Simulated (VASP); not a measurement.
# Ti3AlC2 (P6_3/mmc) in VASP: a series of runs

One crystal, Ti3AlC2, is run at these levels: PBEsol; tasks: single point.

Everything below comes from runs of VASP 6.6.1. Logs are shortened: lines on timing, memory, paths and dates and some standing lists are left out, and cuts for length are marked.

### 1 The structure

The structure is hexagonal, space group P6_3/mmc (No. 194). Conventional cell: a = 3.051 Å, b = 3.051 Å, c = 18.500 Å, α = 90.00°, β = 90.00°, γ = 120.00°. Ti (site symmetry -3m) has 6 C at 2.18 Å as nearest neighbours. Ti (site symmetry 3m) is surrounded by 3 C at 2.06 Å. Al (site symmetry -6m2) is surrounded by 6 Ti at 2.88 Å and 6 Al at 3.05 Å. Around C (site symmetry 3m) lie 6 Ti at 2.06 to 2.18 Å.

### 2 Single point, PBEsol

File INCAR:

```
ALGO = Normal ; EDIFF = 1E-7
ENCUT = 520 ; GGA = PS
ISIF = 2 ; ISMEAR = 0
LASPH = True ; LCHARG = False
LREAL = False ; LWAVE = False
NBANDS = 59 ; NELM = 100
PREC = Accurate ; SIGMA = 0.1
```

File KPOINTS:

```
k-points
0
Gamma
  15 15 2
```

File POSCAR:

```
Ti3AlC2
1.0
    3.0508540172      0.0000000000      0.0000000000
   -1.5254270086      2.6421170821      0.0000000000
    0.0000000000      0.0000000000     18.4999064505
Ti Al C
6 2 4
Direct
    0.0000000000      0.0000000000      0.0000000000
    0.0000000000      0.0000000000      0.5000000000
    0.3333333333      0.6666666667      0.1268680667
    0.6666666667      0.3333333333      0.6268680667
    0.3333333333      0.6666666667      0.3731319333
    0.6666666667      0.3333333333      0.8731319333
    0.0000000000      0.0000000000      0.2500000000
    0.0000000000      0.0000000000      0.7500000000
    0.3333333333      0.6666666667      0.5691867695
    0.6666666667      0.3333333333      0.0691867695
    0.3333333333      0.6666666667      0.9308132305
    0.6666666667      0.3333333333      0.4308132305
```

Potentials or basis: VASP PAW PBE potentials, release 64 (Ti_sv, Al, C).

Started as:

```sh
> cat potpaw_PBE.64/Ti_sv/POTCAR potpaw_PBE.64/Al/POTCAR potpaw_PBE.64/C/POTCAR > POTCAR
> mpirun -np 1 vasp_std > vasp.out
```

OUTCAR:

```text
EDIFF = 1E-7
   ENCUT = 520
   GGA = PS
   ISIF = 2
   ISMEAR = 0
   LASPH = True
   LREAL = False
   NELM = 100
   PREC = Accurate

 ion  position               nearest neighbor table
   1  0.000  0.000  0.000-  10 2.18  11 2.18  11 2.18  10 2.18  10 2.18  11 2.18
   2  0.000  0.000  0.500-   9 2.18  12 2.18   9 2.18  12 2.18  12 2.18   9 2.18
   3  0.333  0.667  0.127-  10 2.06  10 2.06  10 2.06   7 2.88   7 2.88   7 2.88
   4  0.667  0.333  0.627-   9 2.06   9 2.06   9 2.06   8 2.88   8 2.88   8 2.88
   5  0.333  0.667  0.373-  12 2.06  12 2.06  12 2.06   7 2.88   7 2.88   7 2.88
   6  0.667  0.333  0.873-  11 2.06  11 2.06  11 2.06   8 2.88   8 2.88   8 2.88
   7  0.000  0.000  0.250-   3 2.88   5 2.88   3 2.88   5 2.88   3 2.88   5 2.88
   8  0.000  0.000  0.750-   4 2.88   6 2.88   4 2.88   6 2.88   4 2.88   6 2.88
   9  0.333  0.667  0.569-   4 2.06   4 2.06   4 2.06   2 2.18   2 2.18   2 2.18
  10  0.667  0.333  0.069-   3 2.06   3 2.06   3 2.06   1 2.18   1 2.18   1 2.18
  11  0.333  0.667  0.931-   6 2.06   6 2.06   6 2.06   1 2.18   1 2.18   1 2.18
  12  0.667  0.333  0.431-   5 2.06   5 2.06   5 2.06   2 2.18   2 2.18   2 2.18

  LATTYP: Found a hexagonal cell.
 ALAT       =     3.0508540172
 C/A-ratio  =     6.0638451877

  Lattice vectors:

 A1 = (   3.0508540172,   0.0000000000,   0.0000000000)
 A2 = (  -1.5254270086,   2.6421170821,   0.0000000000)
 A3 = (   0.0000000000,   0.0000000000,  18.4999064505)

Analysis of symmetry for initial positions (statically):
=====================================================================
 Subroutine PRICEL returns:
 Original cell was already a primitive cell.

 Routine SETGRP: Setting up the symmetry group for a
 hexagonal supercell.

 Subroutine GETGRP returns: Found 24 space group operations
 (whereof 12 operations were pure point group operations)
 out of a pool of 24 trial point group operations.

The static configuration has the point symmetry D_3d.
 The point group associated with its full space group is D_6h.

Analysis of symmetry for dynamics (positions and initial velocities):
=====================================================================
 Subroutine PRICEL returns:
 Original cell was already a primitive cell.

 Routine SETGRP: Setting up the symmetry group for a
 hexagonal supercell.

 Subroutine GETGRP returns: Found 24 space group operations
 (whereof 12 operations were pure point group operations)
[... 135 lines left out ...]
   NUPDOWN=      -1.0000    fix difference up-down
   EMIN   =  10.00;   EMAX   =-10.00  energy-range for DOS
   EFERMI =   0.00;   METHOD = LEGACY
   ISMEAR =     0;   SIGMA  =   0.10  broadening in eV -4-tet -1-fermi 0-gaus
   EFERMI_NEDOS =   21; number of points for ismear=-14 and -15
   IALGO  =     38    algorithm
   IMIX   =      4    mixing-type and parameters
     AMIX     =   0.40;   BMIX     =  1.00
     AMIX_MAG =   1.60;   BMIX_MAG =  1.00
  volume/ion in A,a.u.               =      12.43        83.86
  Fermi-wavevector in a.u.,A,eV,Ry     =   1.403685  2.652581 26.808003  1.970333
  Thomas-Fermi vector in A             =   2.526322
   LORBIT       =      0    0 simple, 1 ext, 2 COOP (PROOUT), +10 PAW based schemes
   GGA     = PS    functional components
   LHFCALC =     F    Hartree Fock is set to
   AEXX    =    0.0000 exact exchange contribution
   IVDW    =     0    specifies the selected vdW correction
   LEPSILON=     F    determine dielectric tensor
   LRPA    =     F    only Hartree local field effects (RPA)
 non-spin polarized calculation
 Gauss-broadening in eV      SIGMA  =   0.10
  energy-cutoff  :      520.00
  volume of cell :      149.12
 maximum number of plane-waves:      4041
 NGX is ok and might be reduce to    24
   NGX = 11   NGY = 11   NGZ = 69

 number of electron      93.9999990 magnetization

 Free energy of the ion-electron system (eV)
  ---------------------------------------------------
  ext. energy  EPLUGINS =         0.00000000
  ---------------------------------------------------
  free energy    TOTEN  =      -106.79374000 eV

  energy without entropy =     -106.77136678  energy(sigma->0) =     -106.78255339

 E-fermi :   8.4852     XC(G=0): -11.9414

 val. band max:        8.4641935314   @ k =   0.2000   0.1333   0.0000
 cond. band min:       8.4914304161   @ k =   0.2667   0.2000   0.0000
 fundamental gap:      0.0272368847
 Fermi energy:         8.4851939430

 k-point     1 :       0.0000    0.0000    0.0000
  band No.  band energies     occupation
      1     -47.7927      2.00000
      2     -47.7927      2.00000
      3     -47.7369      2.00000
      4     -47.7369      2.00000
      5     -47.7015      2.00000
      6     -47.7015      2.00000
[... 1477 lines left out ...]
     58      11.5217      0.00000
     59      11.5690      0.00000

 [... further k-points ...]

------------------------ aborting loop because EDIFF is reached ----------------------------------------

  FORCE on cell =-STRESS in cart. coord.  units (eV):
  Direction    XX          YY          ZZ          XY          YZ          ZX
  --------------------------------------------------------------------------------------
  -------------------------------------------------------------------------------------
  Total        0.1476456      0.1476456      0.1510742      0.0000000      0.0000000      0.0000000
  in kB        1.5863100      1.5863100      1.6231471      0.0000000      0.0000000      0.0000000
  external PRESSURE =       1.5985890 kB  Pullay stress =       0.0000000 kB

 VOLUME and BASIS-vectors are now :
 -----------------------------------------------------------------------------
  energy-cutoff  :      520.00
  volume of cell :      149.12
      direct lattice vectors                 reciprocal lattice vectors
     3.050854017  0.000000000  0.000000000     0.327777073  0.189242181  0.000000000
    -1.525427009  2.642117082  0.000000000     0.000000000  0.378484363  0.000000000
     0.000000000  0.000000000 18.499906450     0.000000000  0.000000000  0.054054327

 POSITION                                       TOTAL-FORCE (eV/Angst)
 -----------------------------------------------------------------------------------
      0.00000      0.00000      0.00000        -0.000000      0.000000      0.000000
      0.00000      0.00000      9.24995        -0.000000      0.000000      0.000000
     -0.00000      1.76141      2.34705        -0.000000     -0.000000      0.015664
      1.52543      0.88071     11.59700         0.000000      0.000000      0.015664
     -0.00000      1.76141      6.90291         0.000000     -0.000000     -0.015664
      1.52543      0.88071     16.15286        -0.000000      0.000000     -0.015664
      0.00000      0.00000      4.62498        -0.000000     -0.000000      0.000000
      0.00000      0.00000     13.87493        -0.000000      0.000000      0.000000
     -0.00000      1.76141     10.52990        -0.000000      0.000000     -0.003817
      1.52543      0.88071      1.27995         0.000000     -0.000000     -0.003817
     -0.00000      1.76141     17.21996        -0.000000      0.000000      0.003817
      1.52543      0.88071      7.97000         0.000000     -0.000000      0.003817
 -----------------------------------------------------------------------------------
    total drift:                               -0.000000      0.000000      0.000000

  FREE ENERGIE OF THE ION-ELECTRON SYSTEM (eV)
  ---------------------------------------------------
  free  energy   TOTEN  =      -106.7937399998 eV

  energy  without entropy=     -106.7713667843  energy(sigma->0) =     -106.78255339
```

OSZICAR:

```text
N       E                     dE             d eps       ncg     rms          rms(c)
DAV:   1     0.129270740190E+04    0.12927E+04   -0.44587E+04  6372   0.187E+03
DAV:   2     0.845396890141E+02   -0.12082E+04   -0.11715E+04  6372   0.585E+02
DAV:   3    -0.111393213334E+03   -0.19593E+03   -0.18917E+03  9456   0.200E+02
DAV:   4    -0.132385297401E+03   -0.20992E+02   -0.20861E+02  9120   0.618E+01
DAV:   5    -0.133814403563E+03   -0.14291E+01   -0.14279E+01 10048   0.145E+01    0.420E+01
DAV:   6    -0.107311848914E+03    0.26503E+02   -0.21077E+02  8679   0.765E+01    0.126E+01
DAV:   7    -0.107672729590E+03   -0.36088E+00   -0.37789E+01  9320   0.327E+01    0.999E+00
DAV:   8    -0.106905540388E+03    0.76719E+00   -0.11398E+01  8743   0.175E+01    0.600E+00
DAV:   9    -0.106809076115E+03    0.96464E-01   -0.14714E+00  9114   0.635E+00    0.196E+00
DAV:  10    -0.106785581782E+03    0.23494E-01   -0.38636E-01  9637   0.371E+00    0.949E-01
DAV:  11    -0.106796133126E+03   -0.10551E-01   -0.60971E-02  9295   0.170E+00    0.508E-01
DAV:  12    -0.106793623357E+03    0.25098E-02   -0.22552E-02  8856   0.147E+00    0.951E-02
DAV:  13    -0.106793757375E+03   -0.13402E-03   -0.20959E-03  9392   0.272E-01    0.438E-02
DAV:  14    -0.106793739184E+03    0.18191E-04   -0.33231E-04  9096   0.110E-01    0.197E-02
DAV:  15    -0.106793742001E+03   -0.28167E-05   -0.45465E-05  9616   0.467E-02    0.120E-02
DAV:  16    -0.106793739451E+03    0.25494E-05   -0.16143E-05  9456   0.267E-02    0.201E-03
DAV:  17    -0.106793739945E+03   -0.49352E-06   -0.21001E-06  8848   0.121E-02    0.101E-03
DAV:  18    -0.106793740000E+03   -0.55188E-07   -0.73774E-08  4464   0.264E-03
   1 F= -.10679374E+03 E0= -.10678255E+03  d E =-.223732E-01
```

stdout:

```text
POSCAR found type information on POSCAR TiAlC
 POSCAR found :  3 types and      12 ions
 scaLAPACK will be used
 -----------------------------------------------------------------------------
|                                                                             |
|                                                                             |
|     You enforced a specific xc type in the INCAR file but a different       |
|     I HOPE YOU KNOW WHAT YOU ARE DOING!                                     |
|                                                                             |
 -----------------------------------------------------------------------------

 LDA part: xc-table for (Slater+PW92), standard interpolation
 POSCAR, INCAR and KPOINTS ok, starting setup
 FFT: planning ... GRIDC
 FFT: planning ... GRID_SOFT
 FFT: planning ... GRID
 WAVECAR not read
 entering main loop
```

Run time: 7.3 min. Hardware: 1 thread of Intel Xeon 6975P-C (Granite Rapids), shared host; peak memory 0.5 GiB.

Results:

| Quantity | Value |
| --- | --- |
| Free energy | -106.7937 eV |
| Pressure | 0.2 GPa |
| Largest force | 0.016 eV/Å |
| Band gap on the k mesh | none (metal or under the smearing width) |

Forces on the atoms (eV/Å):
```
Ti   0.000  0.000  0.000
Ti   0.000  0.000  0.000
Ti   0.000  0.000  0.016
Ti   0.000  0.000  0.016
Ti   0.000  0.000 -0.016
Ti   0.000  0.000 -0.016
Al   0.000  0.000  0.000
Al   0.000  0.000  0.000
C    0.000  0.000 -0.004
C    0.000  0.000 -0.004
C    0.000  0.000  0.004
C    0.000  0.000  0.004
```

Caveat: the PAW data sets were made with another functional, which shifts forces and pressure a little.

### 3 Single point, PBEsol

File INCAR:

```
PREC = Accurate ; ENCUT = 520
EDIFF = 1E-7 ; ISMEAR = 0
SIGMA = 0.1 ; LREAL = False
LASPH = True ; NELM = 100
ALGO = Normal ; ISIF = 2
LWAVE = False ; LCHARG = True
GGA = PS ; LELF = True
LVHAR = True ; NBANDS = 59
```

File KPOINTS:

```
regular mesh
0
Gamma
  15 15 2
```

POSCAR is that of step 2.

Potentials or basis: VASP PAW PBE potentials, release 64 (Ti_sv, Al, C).

Started as:

```sh
> cat potpaw_PBE.64/Ti_sv/POTCAR potpaw_PBE.64/Al/POTCAR potpaw_PBE.64/C/POTCAR > POTCAR
> mpirun -np 1 vasp_std > vasp.out
```

Wall time 7.4 min (1 thread of AMD EPYC 9R45 (Zen 5), shared host); peak memory 0.47 GiB.

Results (log left out):

- Free energy: -106.7937 eV
- Pressure: 0.2 GPa
- Largest force: 0.016 eV/Å
- Band gap on the k mesh: none (metal or under the smearing width)

Forces in eV/Å, atoms in the order of the input:
```
Ti   0.000  0.000  0.000
Ti   0.000  0.000  0.000
Ti   0.000  0.000  0.016
Ti   0.000  0.000  0.016
Ti   0.000  0.000 -0.016
Ti   0.000  0.000 -0.016
Al   0.000  0.000  0.000
Al   0.000  0.000  0.000
C    0.000  0.000 -0.004
C    0.000  0.000 -0.004
C    0.000  0.000  0.004
C    0.000  0.000  0.004
```

Levels at points of the mesh, in eV from the Fermi level:
| k point | band 45 | band 46 | band 47 | band 48 | band 49 | band 50 | band 51 | band 52 |
| --- | --- | --- | --- | --- | --- | --- | --- | --- |
| (0.00, 0.00, 0.00) | 0.64 | 0.73 | 0.73 | 0.74 | 0.74 | 0.76 | 1.81 | 1.81 |
| (0.00, 0.00, 0.50) | 0.70 | 0.70 | 0.73 | 0.73 | 0.73 | 0.73 | 1.82 | 1.82 |

Caveat: the PAW data sets were made with another functional, which shifts forces and pressure a little.
